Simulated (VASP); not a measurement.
# Ta3Ru (Cmmm) in VASP: a series of runs

Runs on Ta3Ru. Level: PBEsol. Tasks: single point.

Program: VASP 6.6.1. These are calculated values, not measurements. Logs are shortened: lines on timing, memory, paths and dates and some standing lists are left out, and cuts for length are marked.

## (1) The cell of the first run

It takes space group Cmmm (No. 65, orthorhombic). The conventional cell has a = 3.110 Å, b = 4.423 Å, c = 8.481 Å, α = 90.00°, β = 90.00°, γ = 90.00°. Ta (site symmetry mm2) has 4 Ru at 2.55 to 3.00 Å and 10 Ta at 2.70 to 3.13 Å within 3.4 Å. Ta (site symmetry mmm) has 14 Ta at 2.70 to 3.13 Å within 3.6 Å. Ru (site symmetry mmm) has 8 Ta at 2.55 to 3.00 Å and 6 Ru at 2.70 to 3.11 Å within 3.4 Å.

## (2) Single point, PBEsol (14.58 Å³/atom)

Input file INCAR:

```
ALGO = Fast
EDIFF = 1E-6
ENCUT = 520
GGA = PS
ISIF = 2
ISMEAR = 0
LASPH = T
LCHARG = F
LREAL = F
LWAVE = F
NBANDS = 32
NELM = 100
PREC = Accurate
SIGMA = 0.1
```

Input file KPOINTS:

```
k-points
0
Gamma
  16 16 6
```

Input file POSCAR:

```
Ta3Ru
1.0
    1.5548212268     -2.2114038734      0.0000000000
    1.5548212268      2.2114038734      0.0000000000
    0.0000000000      0.0000000000      8.4814861683
Ta Ru
3 1
Direct
    0.5000000000      0.5000000000      0.7610824632
    0.0000000000      0.0000000000      0.5000000000
    0.5000000000      0.5000000000      0.2389175368
    0.0000000000      0.0000000000      0.0000000000
```

Potentials or basis: VASP PAW PBE potentials, release 64 (Ta_pv, Ru_pv).

Run with:

```bash
$ cat potpaw_PBE.64/Ta_pv/POTCAR potpaw_PBE.64/Ru_pv/POTCAR > POTCAR
$ mpirun -np 1 vasp_std > vasp.out
```

OUTCAR:

```text
EDIFF = 1E-6
   ENCUT = 520
   GGA = PS
   ISIF = 2
   ISMEAR = 0
   LASPH = T
   LREAL = F
   NELM = 100
   PREC = Accurate

 ion  position               nearest neighbor table
   1  0.500  0.500  0.761-   4 2.55   4 2.55   2 2.71   2 2.71   4 3.00   4 3.00   2 3.13   2 3.13

   2  0.000  0.000  0.500-   1 2.71   3 2.71   1 2.71   3 2.71   1 3.13   3 3.13   1 3.13   3 3.13

   3  0.500  0.500  0.239-   4 2.55   4 2.55   2 2.71   2 2.71   4 3.00   4 3.00   2 3.13   2 3.13

   4  0.000  0.000  0.000-   1 2.55   3 2.55   1 2.55   3 2.55   1 3.00   3 3.00   1 3.00   3 3.00

  LATTYP: Found a base centered orthorhombic cell.
 ALAT       =     3.1096424536
 B/A-ratio  =     1.4222881932
 C/A-ratio  =     2.7274795398

  Lattice vectors:

 A1 = (   1.5548212268,  -2.2114038734,   0.0000000000)
 A2 = (   1.5548212268,   2.2114038734,   0.0000000000)
 A3 = (   0.0000000000,   0.0000000000,   8.4814861683)

Analysis of symmetry for initial positions (statically):
=====================================================================
 Subroutine PRICEL returns:
 Original cell was already a primitive cell.

 Routine SETGRP: Setting up the symmetry group for a
 base centered orthorhombic supercell.

 Subroutine GETGRP returns: Found  8 space group operations
 (whereof  8 operations were pure point group operations)
 out of a pool of  8 trial point group operations.

The static configuration has the point symmetry D_2h.

Analysis of symmetry for dynamics (positions and initial velocities):
=====================================================================
 Subroutine PRICEL returns:
 Original cell was already a primitive cell.

 Routine SETGRP: Setting up the symmetry group for a
 base centered orthorhombic supercell.

 Subroutine GETGRP returns: Found  8 space group operations
 (whereof  8 operations were pure point group operations)
 out of a pool of  8 trial point group operations.

The dynamic configuration has the point symmetry D_2h.

 Subroutine INISYM returns: Found  8 space group operations
 (whereof  8 operations are pure point group operations),
 and found     1 'primitive' translations

----------------------------------------------------------------------------------------

                                     Primitive cell

  volume of cell :      58.3244

  direct lattice vectors                    reciprocal lattice vectors
     1.554821227 -2.211403873  0.000000000     0.321580379 -0.226100716  0.000000000
     1.554821227  2.211403873  0.000000000     0.321580379  0.226100716  0.000000000
[... 84 lines left out ...]
   LNONCOLLINEAR =      F non collinear calculations
   LSORBIT =      F    spin-orbit coupling
   LASPH  =      T    aspherical Exc in radial PAW
   ENCUT  =  520.0 eV  38.22 Ry    6.18 a.u.   5.03  5.03 15.77*2*pi/ulx,y,z
   NELM   =    100;   NELMIN=  2; NELMDL= -5     # of ELM steps
   EDIFF  = 0.1E-05   stopping-criterion for ELM
   LREAL  =      F    real-space projection
[... 7 lines left out ...]
   TEBEG  =    0.0;   TEEND  =   0.0 temperature during run
   PSTRESS=    0.0 pullay stress
   NELECT =      47.0000    total number of electrons
   NUPDOWN=      -1.0000    fix difference up-down
   EMIN   =  10.00;   EMAX   =-10.00  energy-range for DOS
   EFERMI =   0.00;   METHOD = LEGACY
   ISMEAR =     0;   SIGMA  =   0.10  broadening in eV -4-tet -1-fermi 0-gaus
   EFERMI_NEDOS =   21; number of points for ismear=-14 and -15
   IALGO  =     68    algorithm
   IMIX   =      4    mixing-type and parameters
     AMIX     =   0.40;   BMIX     =  1.00
     AMIX_MAG =   1.60;   BMIX_MAG =  1.00
  volume/ion in A,a.u.               =      14.58        98.40
  Fermi-wavevector in a.u.,A,eV,Ry     =   1.523435  2.878875 31.577142  2.320854
  Thomas-Fermi vector in A             =   2.631879
   LORBIT       =      0    0 simple, 1 ext, 2 COOP (PROOUT), +10 PAW based schemes
   GGA     = PS    functional components
   LHFCALC =     F    Hartree Fock is set to
   AEXX    =    0.0000 exact exchange contribution
   IVDW    =     0    specifies the selected vdW correction
   LEPSILON=     F    determine dielectric tensor
   LRPA    =     F    only Hartree local field effects (RPA)
 non-spin polarized calculation
 RMM-DIIS sequential band-by-band and
 Gauss-broadening in eV      SIGMA  =   0.10
  energy-cutoff  :      520.00
  volume of cell :       58.32
 maximum number of plane-waves:      1592
   NGX = 11   NGY = 11   NGZ = 31

 number of electron      47.0000007 magnetization

 Free energy of the ion-electron system (eV)
  ---------------------------------------------------
  ext. energy  EPLUGINS =         0.00000000
  ---------------------------------------------------
  free energy    TOTEN  =       -47.33459022 eV

  energy without entropy =      -47.31832978  energy(sigma->0) =      -47.32646000

 E-fermi :   8.5715     XC(G=0): -13.8531

 val. band max:        8.5703801218   @ k =   0.0625   0.0000   0.3333
 cond. band min:       8.5750360278   @ k =  -0.3750   0.3750   0.0000
 fundamental gap:      0.0046559060
 Fermi energy:         8.5715090323

 k-point     1 :       0.0000    0.0000    0.0000
  band No.  band energies     occupation
      1     -34.5159      2.00000
      2     -34.1943      2.00000
      3     -33.9156      2.00000
      4     -25.7952      2.00000
      5     -25.3370      2.00000
      6     -24.6503      2.00000
[... 829 lines left out ...]
     31      11.9117      0.00000
     32      12.3853      0.00000

 [... further k-points ...]

------------------------ aborting loop because EDIFF is reached ----------------------------------------

  FORCE on cell =-STRESS in cart. coord.  units (eV):
  Direction    XX          YY          ZZ          XY          YZ          ZX
  --------------------------------------------------------------------------------------
  -------------------------------------------------------------------------------------
  Total       14.1814056     14.1357094     14.2026522      0.0000000      0.0000000      0.0000000
  in kB      389.5645064    388.3092269    390.1481527      0.0000000      0.0000000      0.0000000
  external PRESSURE =     389.3406287 kB  Pullay stress =       0.0000000 kB

 VOLUME and BASIS-vectors are now :
 -----------------------------------------------------------------------------
  energy-cutoff  :      520.00
  volume of cell :       58.32
      direct lattice vectors                 reciprocal lattice vectors
     1.554821227 -2.211403873  0.000000000     0.321580379 -0.226100716  0.000000000
     1.554821227  2.211403873  0.000000000     0.321580379  0.226100716  0.000000000
     0.000000000  0.000000000  8.481486168     0.000000000  0.000000000  0.117903865

 POSITION                                       TOTAL-FORCE (eV/Angst)
 -----------------------------------------------------------------------------------
      1.55482      0.00000      6.45511         0.000000      0.000000     -0.003752
      0.00000      0.00000      4.24074        -0.000000      0.000000      0.000000
      1.55482      0.00000      2.02638        -0.000000      0.000000      0.003752
      0.00000      0.00000      0.00000        -0.000000      0.000000      0.000000
 -----------------------------------------------------------------------------------
    total drift:                                0.000000      0.000000     -0.000000

  FREE ENERGIE OF THE ION-ELECTRON SYSTEM (eV)
  ---------------------------------------------------
  free  energy   TOTEN  =       -47.3345902216 eV

  energy  without entropy=      -47.3183297807  energy(sigma->0) =      -47.32646000
```

It took 7.8 min on 1 thread of Intel Xeon 8259CL, shared host; peak memory 0.53 GiB.

Results:

```
Free energy            : -47.3346 eV
Pressure               : 38.9 GPa
Largest force          : 0.004 eV/Å
Band gap on the k mesh : zero (an odd number of electrons rules out a gap without spin polarisation)
```

Forces in eV/Å, atoms in the order of the input:
```
Ta   0.000  0.000 -0.004
Ta   0.000  0.000  0.000
Ta   0.000  0.000  0.004
Ru   0.000  0.000  0.000
```

Caveat: the cell stands under pressure; the PAW data sets were made with another functional, which shifts forces and pressure a little; spin-orbit coupling is left out, which moves the levels of the heavy elements.

## (3) Single point, PBEsol (15.08 Å³/atom)

This run uses another cell than the first one, of 15.08 Å³/atom.

Input file INCAR:

```
SYSTEM = Ta3Ru
ALGO     = Fast           ! electronic algorithm
EDIFF    = 1E-6           ! SCF threshold, eV
ENCUT    = 520            ! plane-wave cutoff, eV
GGA      = PS             ! functional
ISIF     = 2              ! what is computed and relaxed
ISMEAR   = 0              ! smearing method
LASPH    = .True.         ! aspherical terms in the spheres
LCHARG   = .True.         ! write CHGCAR
LELF     = .True.         ! ELF
LREAL    = .False.        ! projectors in reciprocal space
LVHAR    = .True.       
LWAVE    = .False.        ! write WAVECAR
NBANDS   = 32             ! bands
NELM     = 80             ! most SCF steps
PREC     = Accurate       ! precision mode
SIGMA    = 0.1            ! smearing width, eV
```

Input file KPOINTS:

```
k-points
0
Gamma
  16 16 6
  0 0 0
```

Input file POSCAR:

```
Ta3Ru
1.0
    1.5736690459     -2.2391632913      0.0000000000
    1.5736690459      2.2391632913      0.0000000000
    0.0000000000      0.0000000000      8.5581528212
Ta Ru
3 1
Direct
    0.5000000000      0.5000000000      0.7616667580
    0.0000000000      0.0000000000      0.5000000000
    0.5000000000      0.5000000000      0.2383332420
    0.0000000000      0.0000000000      0.0000000000
```

Potentials or basis: VASP PAW PBE potentials, release 64 (Ta_pv, Ru_pv).

Run with:

```bash
$ cat potpaw_PBE.64/Ta_pv/POTCAR potpaw_PBE.64/Ru_pv/POTCAR > POTCAR
$ mpirun -np 1 vasp_std > vasp.out
```

OUTCAR:

```text
SYSTEM = Ta3Ru
   EDIFF = 1E-6
   ENCUT = 520
   GGA = PS
   ISIF = 2
   ISMEAR = 0
   LASPH = .True.
   LREAL = .False.
   NELM = 80
   PREC = Accurate

 ion  position               nearest neighbor table
   1  0.500  0.500  0.762-   4 2.58   4 2.58   2 2.74   2 2.74   4 3.03   4 3.03   2 3.17   2 3.17

   2  0.000  0.000  0.500-   1 2.74   3 2.74   1 2.74   3 2.74   1 3.17   3 3.17   1 3.17   3 3.17

   3  0.500  0.500  0.238-   4 2.58   4 2.58   2 2.74   2 2.74   4 3.03   4 3.03   2 3.17   2 3.17

   4  0.000  0.000  0.000-   1 2.58   3 2.58   1 2.58   3 2.58   1 3.03   3 3.03   1 3.03   3 3.03

  LATTYP: Found a base centered orthorhombic cell.
 ALAT       =     3.1473380918
 B/A-ratio  =     1.4228933950
 C/A-ratio  =     2.7191717482

  Lattice vectors:

 A1 = (   1.5736690459,  -2.2391632913,   0.0000000000)
 A2 = (   1.5736690459,   2.2391632913,   0.0000000000)
 A3 = (   0.0000000000,   0.0000000000,   8.5581528212)

Analysis of symmetry for initial positions (statically):
=====================================================================
[... 175 lines left out ...]
  energy without entropy =      -47.72503504  energy(sigma->0) =      -47.73344536

 E-fermi :   8.1968     XC(G=0): -13.6654

 val. band max:        8.1963692166   @ k =   0.1250   0.1250   0.0000
 cond. band min:       8.1968877785   @ k =  -0.1250   0.0625   0.3333
 fundamental gap:      0.0005185619
 Fermi energy:         8.1968068644

 k-point     1 :       0.0000    0.0000    0.0000
  band No.  band energies     occupation
      1     -34.8253      2.00000
      2     -34.5410      2.00000
      3     -34.2816      2.00000
      4     -26.1395      2.00000
      5     -25.7353      2.00000
      6     -25.1215      2.00000
[... 829 lines left out ...]
     31      11.4492      0.00000
     32      11.9148      0.00000

 [... further k-points ...]

------------------------ aborting loop because EDIFF is reached ----------------------------------------

  FORCE on cell =-STRESS in cart. coord.  units (eV):
  Direction    XX          YY          ZZ          XY          YZ          ZX
  --------------------------------------------------------------------------------------
  -------------------------------------------------------------------------------------
  Total       10.1266511     10.0982705     10.1214384      0.0000000      0.0000000      0.0000000
  in kB      269.0092596    268.2553443    268.8707870      0.0000000      0.0000000      0.0000000
  external PRESSURE =     268.7117970 kB  Pullay stress =       0.0000000 kB

 VOLUME and BASIS-vectors are now :
 -----------------------------------------------------------------------------
  energy-cutoff  :      520.00
  volume of cell :       60.31
      direct lattice vectors                 reciprocal lattice vectors
     1.573669046 -2.239163291  0.000000000     0.317728814 -0.223297694  0.000000000
     1.573669046  2.239163291  0.000000000     0.317728814  0.223297694  0.000000000
     0.000000000  0.000000000  8.558152821     0.000000000  0.000000000  0.116847645

 POSITION                                       TOTAL-FORCE (eV/Angst)
 -----------------------------------------------------------------------------------
      1.57367      0.00000      6.51846        -0.000000      0.000000     -0.007888
      0.00000      0.00000      4.27908        -0.000000      0.000000      0.000000
      1.57367      0.00000      2.03969         0.000000      0.000000      0.007888
      0.00000      0.00000      0.00000        -0.000000      0.000000      0.000000
 -----------------------------------------------------------------------------------
    total drift:                                0.000000      0.000000      0.000000

  FREE ENERGIE OF THE ION-ELECTRON SYSTEM (eV)
  ---------------------------------------------------
  free  energy   TOTEN  =       -47.7418556782 eV

  energy  without entropy=      -47.7250350375  energy(sigma->0) =      -47.73344536
```

Wall time 7 min (1 thread of Intel Xeon 8259CL, shared host); peak memory 0.55 GiB.

Results:

- Free energy: -47.7419 eV
- Pressure: 26.9 GPa
- Largest force: 0.008 eV/Å
- Band gap on the k mesh: zero (an odd number of electrons rules out a gap without spin polarisation)

Forces on the atoms (eV/Å):
```
Ta   0.000  0.000 -0.008
Ta   0.000  0.000  0.000
Ta   0.000  0.000  0.008
Ru   0.000  0.000  0.000
```

Caveat: the cell stands under pressure; the PAW data sets were made with another functional, which shifts forces and pressure a little; spin-orbit coupling is left out, which moves the levels of the heavy elements.
